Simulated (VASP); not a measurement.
# A single sheet of ZrBrN in VASP, part 2 of 2

Wanted: how a single sheet of ZrBrN relaxes, and what it costs to take an electron out.

VASP 6.6.1; PBEsol; plane waves and PAW (Br, Zr_sv, N).

So far. Step 2 (Surface relaxation): The run ended after 10 ionic steps, 0.190 eV below its first step, once the forces on the free atoms met EDIFFG = -0.03.

## 3. Vacuum level and density of states

A static run writes the electrostatic potential without exchange and correlation (LVHAR), which is flat in the vacuum and gives the level to count from. The dipole correction cancels the field that unlike faces would set up across the vacuum.

INCAR reads:

```
SYSTEM = ZrBrN
PREC = Normal
ENCUT = 400
EDIFF = 1E-06
NELM = 120
ISMEAR = 0
SIGMA = 0.05
LREAL = .FALSE.
ALGO = Fast
GGA = PS
NBANDS = 40
LORBIT = 11
LWAVE = .FALSE.
LCHARG = .TRUE.
IDIPOL = 3
LDIPOL = .TRUE.
DIPOL = 0.5 0.5 0.5
LVHAR = .TRUE.
LVACPOTAV = .TRUE.
LELF = .TRUE.
NEDOS = 1500
```

POSCAR reads:

```
ZrBrN
1.0
    3.5810000000      0.0000000000      0.0000000000
    0.0000000000      4.1160000000      0.0000000000
    0.0000000000      0.0000000000     21.0907000000
Br Zr N
2 2 2
Direct
    0.5000000000      0.5000000000      0.6400665141
    0.0000000000      0.0000000000      0.3599334859
    0.0000000000      0.5000000000      0.5414784841
    0.5000000000      0.0000000000      0.4585215159
    0.0000000000      0.0000000000      0.5136551377
    0.5000000000      0.5000000000      0.4863448623
```

KPOINTS reads:

```
Automatic mesh
0
Gamma
7 6 1
0 0 0
```

KPOINTS_OPT reads:

```
Line mode
14
Line-mode
Reciprocal
  0.00000000   0.00000000   0.00000000 GAMMA
  0.50000000   0.00000000   0.00000000 X

  0.50000000   0.00000000   0.00000000 X
  0.50000000   0.50000000   0.00000000 S

  0.50000000   0.50000000   0.00000000 S
  0.00000000   0.50000000   0.00000000 Y

  0.00000000   0.50000000   0.00000000 Y
  0.00000000   0.00000000   0.00000000 GAMMA

  0.00000000   0.00000000   0.00000000 GAMMA
  0.50000000   0.50000000   0.00000000 S
```

Potentials, in the order of the species: Br, Zr_sv and N (PBE family, release 64).

Command:

```sh
> mpirun -np 2 vasp_std
```

Output:

```text
[banner, memory and clock lines left out]
running    2 mpi-ranks, on    1 nodes
 distrk:  each k-point on    2 cores,    1 groups
 distr:  one band on    1 cores,    2 groups

 POSCAR found type information on POSCAR BrZrN
 POSCAR found :  3 types and       6 ions
 [... a notice as in an earlier step ...]

 LDA part: xc-table for (Slater+PW92), standard interpolation
 POSCAR, INCAR and KPOINTS ok, starting setup
 FFT: planning ... GRIDC
 FFT: planning ... GRID_SOFT
 FFT: planning ... GRID
 WAVECAR not read
 entering main loop
       N       E                     dE             d eps       ncg     rms          rms(c)
DAV:   1     0.378397451758E+03    0.37840E+03   -0.18970E+04  1448   0.810E+02
DAV:   2    -0.140032423295E+02   -0.39240E+03   -0.37606E+03  1784   0.247E+02
DAV:   3    -0.563603531145E+02   -0.42357E+02   -0.41828E+02  1912   0.738E+01
DAV:   4    -0.587318382727E+02   -0.23715E+01   -0.23598E+01  1976   0.158E+01
DAV:   5    -0.588029306022E+02   -0.71092E-01   -0.71086E-01  1736   0.216E+00    0.345E+01
RMM:   6    -0.495133399130E+02    0.92896E+01   -0.21579E+01  1425   0.155E+01    0.140E+01
RMM:   7    -0.492573143670E+02    0.25603E+00   -0.17152E+00  1778   0.561E+00    0.749E+00
RMM:   8    -0.492302481553E+02    0.27066E-01   -0.95465E-01  1971   0.316E+00    0.160E+00
RMM:   9    -0.492539036433E+02   -0.23655E-01   -0.28689E-01  2124   0.171E+00    0.104E+00
RMM:  10    -0.492630931741E+02   -0.91895E-02   -0.10178E-01  2306   0.909E-01    0.440E-01
RMM:  11    -0.492675813811E+02   -0.44882E-02   -0.43003E-02  2291   0.620E-01    0.243E-01
RMM:  12    -0.492692394174E+02   -0.16580E-02   -0.15628E-02  2337   0.353E-01    0.890E-02
RMM:  13    -0.492700667613E+02   -0.82734E-03   -0.69071E-03  2369   0.241E-01    0.751E-02
RMM:  14    -0.492705767476E+02   -0.50999E-03   -0.27322E-03  2387   0.159E-01    0.768E-02
WARNING in EDDRMM: call to ZHEGV failed, returncode =   6  3      5
RMM:  15    -0.492707870784E+02   -0.21033E-03   -0.12768E-03  2376   0.108E-01    0.211E-02
RMM:  16    -0.492709505431E+02   -0.16346E-03   -0.59179E-04  2405   0.760E-02    0.202E-02
RMM:  17    -0.492710412629E+02   -0.90720E-04   -0.30348E-04  2381   0.526E-02    0.354E-03
RMM:  18    -0.492710748459E+02   -0.33583E-04   -0.15931E-04  2234   0.365E-02    0.529E-03
RMM:  19    -0.492710882569E+02   -0.13411E-04   -0.82711E-05  2161   0.260E-02    0.772E-03
WARNING in EDDRMM: call to ZHEGV failed, returncode =   6  3     12
RMM:  20    -0.492710928034E+02   -0.45466E-05   -0.45394E-05  1995   0.190E-02    0.893E-03
RMM:  21    -0.492710978455E+02   -0.50421E-05   -0.26779E-05  1861   0.148E-02    0.734E-03
RMM:  22    -0.492711018459E+02   -0.40004E-05   -0.16762E-05  1784   0.118E-02    0.639E-03
RMM:  23    -0.492711033048E+02   -0.14589E-05   -0.10566E-05  1596   0.945E-03    0.631E-03
RMM:  24    -0.492711042264E+02   -0.92160E-06   -0.66441E-06  1491   0.767E-03
|                                                                             |
|           W    W    AA    RRRRR   N    N  II  N    N   GGGG   !!!           |
|           W    W   A  A   R    R  NN   N  II  NN   N  G    G  !!!           |
|           W    W  A    A  R    R  N N  N  II  N N  N  G       !!!           |
|           W WW W  AAAAAA  RRRRR   N  N N  II  N  N N  G  GGG   !            |
|           WW  WW  A    A  R   R   N   NN  II  N   NN  G    G                |
|           W    W  A    A  R    R  N    N  II  N    N   GGGG   !!!           |
|                                                                             |
|     Did not find any points to average over, which means that no vacuum     |
|     field-free region was found. Please increase the size of  your cell     |
|     in the dimension of the dipole correction to obtain accurate            |
|     workfunction values.                                                    |
|                                                                             |

   1 F= -.49271104E+02 E0= -.49271104E+02  d E =-.138936E-10
 Start KPOINTS_OPT (optional k-point list driver)
k-point batch [1-16\70]
       N       E                     dE             ncg
DAV:   1    -0.606353744010E+04   -0.16359E+05     1456
DAV:   2    -0.119108833539E+05   -0.58473E+04     1760
DAV:   3    -0.125482971796E+05   -0.63741E+03     1904
DAV:   4    -0.125922970867E+05   -0.44000E+02     2016
DAV:   5    -0.125933912699E+05   -0.10942E+01     1760
DAV:   6    -0.125934099355E+05   -0.18666E-01     1768
DAV:   7    -0.125934104281E+05   -0.49265E-03     1896
DAV:   8    -0.125934104382E+05   -0.10055E-04     1632
DAV:   9    -0.125934104383E+05   -0.17653E-06     1232
[...]
k-point batch [65-70\70]
       N       E                     dE             ncg
DAV:   1     0.329039692971E+03   -0.10621E+05      576
DAV:   2    -0.165320101737E+04   -0.19822E+04      672
DAV:   3    -0.186822000670E+04   -0.21502E+03      736
DAV:   4    -0.188303007042E+04   -0.14810E+02      720
DAV:   5    -0.188333567953E+04   -0.30561E+00      664
DAV:   6    -0.188333964089E+04   -0.39614E-02      696
DAV:   7    -0.188333973288E+04   -0.91991E-04      680
DAV:   8    -0.188333973844E+04   -0.55672E-05      680
DAV:   9    -0.188333973850E+04   -0.54433E-07      480
```

It took 2.5 min on 2 MPI ranks of Intel Xeon Platinum 8259CL at 2.50GHz (Skylake/Cascade Lake), shared host; peak memory 0.5 GiB; 4.9 min of CPU time.

OUTCAR, selected parts (step 3):

```text
 Found     16 irreducible k-points:

   k-points           NKPTS =     16   k-points in BZ     NKDIM =     16   number of bands    NBANDS=     40

   NELECT =      48.0000    total number of electrons

 E-fermi :  -2.2082

 k-point     1 :       0.0000    0.0000    0.0000
  band No.  band energies     occupation
    ...
     20      -3.9925      2.00000
     21      -3.8443      2.00000
     22      -3.4491      2.00000
     23      -2.9265      2.00000
     24      -2.4185      2.00000
     25      -0.6774      0.00000
     26       0.8127      0.00000
     27       0.8809      0.00000
     28       1.8638      0.00000
     29       1.9504      0.00000
    ...

 k-point     2 :       0.1429    0.0000    0.0000
  band No.  band energies     occupation
    ...
     20      -4.0640      2.00000
     21      -4.0060      2.00000
     22      -3.7994      2.00000
     23      -3.4061      2.00000
     24      -2.9270      2.00000
     25      -0.1036      0.00000
     26       1.1745      0.00000
     27       1.2270      0.00000
     28       1.8423      0.00000
     29       1.8885      0.00000
    ...

  Total       -0.8969129     -1.2938452     -1.0936401      0.0000000      0.0000000      0.0000000
  in kB       -4.6226411     -6.6684090     -5.6365627      0.0000000      0.0000000      0.0000000
  external PRESSURE =      -5.6425376 kB  Pullay stress =       0.0000000 kB

 POSITION                                       TOTAL-FORCE (eV/Angst)
 -----------------------------------------------------------------------------------
      1.79050      2.05800     13.49945         0.000000      0.000000     -0.001785
      0.00000      0.00000      7.59125         0.000000      0.000000      0.001785
      0.00000      2.05800     11.42016         0.000000      0.000000     -0.007948
      1.79050      0.00000      9.67054         0.000000      0.000000      0.007948
      0.00000      0.00000     10.83335         0.000000      0.000000      0.000186
      1.79050      2.05800     10.25735         0.000000      0.000000     -0.000186
 -----------------------------------------------------------------------------------
    total drift:                                0.000000      0.000000      0.000000

  FREE ENERGIE OF THE ION-ELECTRON SYSTEM (eV)
  ---------------------------------------------------
  free  energy   TOTEN  =       -49.2711042264 eV

  energy  without entropy=      -49.2711042264  energy(sigma->0) =      -49.27110423

 vacuum level on the upper side and lower side of the slab         3.965         3.965

[... 9 parts as in an earlier step ...]

[... 6 further parts left out ...]
```

This step gave:

```yaml
electronic_cycles: 24
fermi_energy: -2.208 eV
least_gap_on_mesh_and_path: 1.741 eV
least_direct_gap_on_mesh_and_path: 1.741 eV
vacuum_levels: 3.965, 3.965 eV
ionisation_potentials_of_the_upper_and_lower_face: 6.383, 6.383 eV
electron_affinities_of_the_upper_and_lower_face: 4.642, 4.642 eV
```

Electronic bands along the path, in eV, zero at the valence-band top; v1 is the highest filled band, c1 the lowest empty one:

| point | v4 | v3 | v2 | v1 | c1 | c2 | c3 | c4 |
| --- | --- | --- | --- | --- | --- | --- | --- | --- |
| Γ | -1.43 | -1.03 | -0.51 | 0.00 | 1.74 | 3.23 | 3.30 | 4.28 |
| 0.54 of the way | -1.40 | -1.26 | -0.98 | -0.86 | 3.00 | 3.47 | 3.79 | 4.09 |
| X | -1.05 | -1.05 | -0.97 | -0.97 | 3.45 | 3.45 | 3.75 | 3.75 |
| 0.54 of the way | -1.45 | -1.45 | -0.67 | -0.67 | 3.08 | 3.08 | 3.44 | 3.44 |
| S | -1.65 | -1.65 | -1.54 | -1.54 | 3.16 | 3.16 | 3.20 | 3.20 |
| 0.46 of the way | -1.76 | -1.76 | -1.42 | -1.42 | 2.86 | 2.86 | 3.48 | 3.48 |
| Y | -1.54 | -1.54 | -0.96 | -0.96 | 2.86 | 2.86 | 3.92 | 3.92 |
| 0.54 of the way | -1.64 | -1.02 | -0.81 | -0.70 | 2.82 | 3.10 | 3.40 | 3.42 |
| Γ | -1.43 | -1.03 | -0.51 | 0.00 | 1.74 | 3.23 | 3.30 | 4.28 |
| 0.46 of the way | -1.66 | -1.55 | -1.28 | -0.65 | 2.77 | 3.41 | 3.47 | 3.94 |
| S | -1.65 | -1.65 | -1.54 | -1.54 | 3.16 | 3.16 | 3.20 | 3.20 |

Of the projections kept (Br, Zr, N), the largest for each band there; the rest of the weight can lie on other orbitals:

| point | v4 | v3 | v2 | v1 | c1 | c2 | c3 | c4 |
| --- | --- | --- | --- | --- | --- | --- | --- | --- |
| Γ | Br 0.96 | Br 0.87 | Br 0.60 | N 0.76 | Zr 1.00 | Zr 0.92 | Zr 0.71 | Zr 0.79 |
| X | N 0.81 | N 0.81 | Br 0.92 | Br 0.92 | Zr 0.90 | Zr 0.90 | Zr 0.81 | Zr 0.81 |
| S | Br 0.68 | Br 0.68 | N 0.70 | N 0.70 | Zr 0.80 | Zr 0.80 | Zr 0.84 | Zr 0.84 |
| Y | Br 0.61 | Br 0.61 | Br 0.85 | Br 0.85 | Zr 0.90 | Zr 0.90 | Zr 0.70 | Zr 0.70 |
| Γ | Br 0.96 | Br 0.87 | Br 0.60 | N 0.76 | Zr 1.00 | Zr 0.92 | Zr 0.71 | Zr 0.79 |
| S | Br 0.68 | Br 0.68 | N 0.70 | N 0.70 | Zr 0.80 | Zr 0.80 | Zr 0.84 | Zr 0.84 |

The density of states has structure finer than the step of the table below, so its rows give means over 1 eV, whole bins alone (the curve runs from -12.0 to 9.73 eV). Peaks (eV: height): total -3.5: 16.3, -3.4: 13.3, -1.6: 14.2, 7.5: 12.2; Br s 5.3: 0.155, 5.7: 0.314, 7.5: 0.165, 7.9: 0.137; Br p -2.6: 3.59, -1.6: 6.25, -1.4: 3.66, -1.2: 4.38; Zr s -4.3: 0.719, -3.9: 0.447, 4.8: 0.21, 8.2: 0.23; Zr p -3.4: 0.424, -2.9: 0.217, -1.7: 0.174, -1.0: 0.172.

Table of density of states by energy, zero at the valence-band top; means over each step; 7 of 8 lines; values in states/eV/cell:

| energy (eV) | total | Br s | Br p | Zr s | Zr p | Zr d | N s |
| --- | --- | --- | --- | --- | --- | --- | --- |
| -6 | 0 | 0 | 0 | 0 | 0 | 0 | 0 |
| -5 | 0.267 | 6.8e-4 | 0.0147 | 0.0222 | 0.00286 | 0.0381 | 1.8e-4 |
| -4 | 4.17 | 0.0137 | 0.458 | 0.177 | 0.0577 | 0.748 | 0.0132 |
| -3 | 7.80 | 0.0242 | 1.87 | 0.0479 | 0.163 | 1.26 | 0.0113 |
| -2 | 5.95 | 0.0124 | 2.41 | 0.0330 | 0.0638 | 0.460 | 0.0141 |
| -1 | 5.31 | 0.00161 | 1.72 | 0.0287 | 0.0771 | 0.303 | 0.0100 |
| 0 | 0.489 | 1.5e-4 | 0.0315 | 0.00295 | 0.0128 | 0.0416 | 0.00175 |
| 1 | 0 | 0 | 0 | 0 | 0 | 0 | 0 |
| 2 | 0.249 | 8.1e-6 | 0.00160 | 4.9e-5 | 4.9e-4 | 0.167 | 3.2e-5 |
| 3 | 4.58 | 0.0114 | 0.172 | 0.0361 | 0.0193 | 2.67 | 0.00969 |
| 4 | 5.25 | 0.00794 | 0.193 | 0.0483 | 0.0348 | 3.33 | 0.00865 |
| 5 | 2.78 | 0.0355 | 0.0997 | 0.0651 | 0.0356 | 1.41 | 0.0200 |
| 6 | 3.73 | 0.0844 | 0.112 | 0.0227 | 0.0539 | 1.43 | 0.0941 |
| 7 | 5.60 | 0.0319 | 0.158 | 0.0386 | 0.0678 | 1.49 | 0.137 |
| 8 | 5.78 | 0.0531 | 0.206 | 0.0985 | 0.0534 | 0.927 | 0.0637 |
| 9 | 3.91 | 0.0256 | 0.113 | 0.0543 | 0.0524 | 0.512 | 0.0356 |

The planar average of the electrostatic potential oscillates, so the rows of the table below give means over windows of 1 Å about each position, cut where the curve ends. Its maxima inside the range that stand out by 2 % of the span (Å: eV): 8.5: 1.38, 10.7: -10.6, 12.6: 1.38. Its minima: 7.6: -4.10, 10.0: -11.9, 11.1: -11.9, 13.5: -4.10.

Zero at the Fermi level. The planar average of the electrostatic potential by height; means over each step:

height (Å), planar average of the electrostatic potential (eV) and a bar from the least value:
```
        0        6.2 ##############################
        1        6.2 ##############################
        2        6.2 ##############################
        3        6.2 ##############################
        4        6.2 ##############################
        5        6.2 ##############################
        6        5.8 #############################
        7        0.4 ####################
        8       -2.2 ###############
        9       -3.4 #############
       10      -10.9 
       11      -11.0 
       12       -4.3 ############
       13       -1.7 ################
       14       -0.4 ###################
       15        5.7 #############################
       16        6.2 ##############################
       17        6.2 ##############################
       18        6.2 ##############################
       19        6.2 ##############################
       20        6.2 ##############################
```

Density of states in the PAW spheres, an atom over height of the layer and energy from the Fermi level.

Ten even steps from '_' (0.00 states/eV) to '@' (1.68 states/eV), each cell a mean:
```
____________
____________
____________
____----____
==..====..==
@@..====..@@
@@..::::..@@
++........++
==........==
++--------++
++********++
::========::
__..::::..__
__..::::..__
____________
____________
____________
____________
____________
____________
____________
____________
```
Columns: height of the layer (Å) from 7.6 to 13.5 (not evenly spaced); rows upwards: energy from the Fermi level (eV) from -7.9 to 0.5.

Valence density in the ca plane at fractional y = 0.000, with atoms of Br and Zr and N within 0.2 Å of it. It is the smooth field of the valence electrons, not physical close to the nuclei.

Ten steps, logarithmic in the rise over the least value, from '0' (-0.2 e/Å³) to '9' (5.4 e/Å³), each cell a mean:
```
22233456656654457887543333222222222222222222
22233346666544556665433333322222222222222222
22223334555456776544333333332222222222222222
22222333344468998543333333333222222222222222
22222333333469998643333333333222222222222222
22223333444458997543333333333222222222222222
22223345665555666655433333332222222222222222
22233356666644456886533333322222222222222222
22233456406654457998543332222222222222222222
```
Columns run along c (16.0 Å, from fractional 0.21 to 0.97 of the cell), rows up along a (3.6 Å). Atoms in or near the plane, at fractional coordinates: Br at (0.36, 0.00), Zr at (0.46, 0.50), N at (0.51, 0.00).

Electrostatic potential energy in the ca plane at fractional y = 0.000, with atoms of Br and Zr and N within 0.2 Å of it. With pseudopotentials it is smooth inside the atoms' cores, unlike the true potential.

Values in eV, 5 rows by 16 columns, each cell a mean:
```
  4   4   4   4   4   3 -27 -39  -4  -9 -28   1   3   4   4   4
  4   4   4   4   4   4  -1  -4 -25 -41  -5   3   3   4   4   4
  4   4   4   4   4   4   3  -1 -38 -53 -10   2   3   4   4   4
  4   4   4   4   4   3  -5 -11 -17 -30  -5   2   3   4   4   4
  4   4   4   4   4   3 -33 -44  -3  -9 -38   1   3   4   4   4
```
Columns run along c (16.0 Å, from fractional 0.03 to 0.79 of the cell; values clipped at the 3rd and 97th percentile), rows up along a (3.6 Å). Atoms in or near the plane, at fractional coordinates: Br at (0.36, 0.00), Zr at (0.46, 0.50), N at (0.51, 0.00).

ELF in the ca plane at fractional y = 0.000, with atoms of Br and Zr and N within 0.2 Å of it. It is the smooth field of the valence electrons, not physical close to the nuclei.

Values, 5 rows by 16 columns, each cell a mean:
```
0.00 0.00 0.00 0.00 0.10 0.54 0.84 0.78 0.36 0.49 0.72 0.48 0.02 0.01 0.04 0.01
0.00 0.00 0.00 0.00 0.04 0.20 0.57 0.60 0.46 0.59 0.38 0.16 0.02 0.01 0.00 0.04
0.00 0.00 0.00 0.00 0.00 0.02 0.12 0.18 0.60 0.77 0.16 0.04 0.02 0.01 0.00 0.02
0.00 0.00 0.00 0.00 0.08 0.32 0.73 0.74 0.38 0.48 0.55 0.25 0.02 0.01 0.00 0.00
0.00 0.00 0.00 0.00 0.12 0.58 0.83 0.72 0.40 0.56 0.62 0.53 0.02 0.00 0.01 0.00
```
Columns run along c (16.0 Å, from fractional 0.03 to 0.79 of the cell), rows up along a (3.6 Å). Atoms in or near the plane, at fractional coordinates: Br at (0.36, 0.00), Zr at (0.46, 0.50), N at (0.51, 0.00).

The map of layer states is cut here 0.5 eV above the Fermi level, so it leaves out the states above that.

The vacuum level lies 6.38 eV above the highest filled level at the upper face; both faces agree, as the slab has next to no dipole.

The program found no field-free point at its default tolerance, but its printed level agrees with the flat part of the planar average.

## 4. Putting the energies together

This step: slab, PBEsol; plane waves and PAW (VASP 6.6.1).

This step runs nothing: it gathers the runs above.

This step gave:

* ionisation potential at the upper face: 6.383 eV

## 5. Results

```json
{
  "ionisation potential of the clean slab": "6.38 eV"
}
```

**Reading.** The ionisation potential is 6.38 eV at both faces. The atom that ends on top (Br) moved inwards by 0.09 Å, counted from the mean of all atoms. Semilocal band edges put the ionisation potential too low and the gap too small. The cell in the plane was kept as given and was not relaxed here. The slab has a gap, so the level below the vacuum is counted from the highest filled level.

[Lines on the potential files, build, host, timing and source positions are cut from VASP's logs without a mark.]

[Logs are printed without paths, hosts, clocks, repeated set-up lines and the standing remarks that a program may print on its own settings, such as how far it seeks lower states.]

[Hosts, paths, dates, database ids (printed as entryN), source tags and the programs' standing remarks are cut or masked in the printed files.]

[Runs that stopped without an error message from VASP are left out.]

[In band tables of VASP the shares of atoms and orbitals are scaled to a sum of 1 inside the atoms' spheres.]
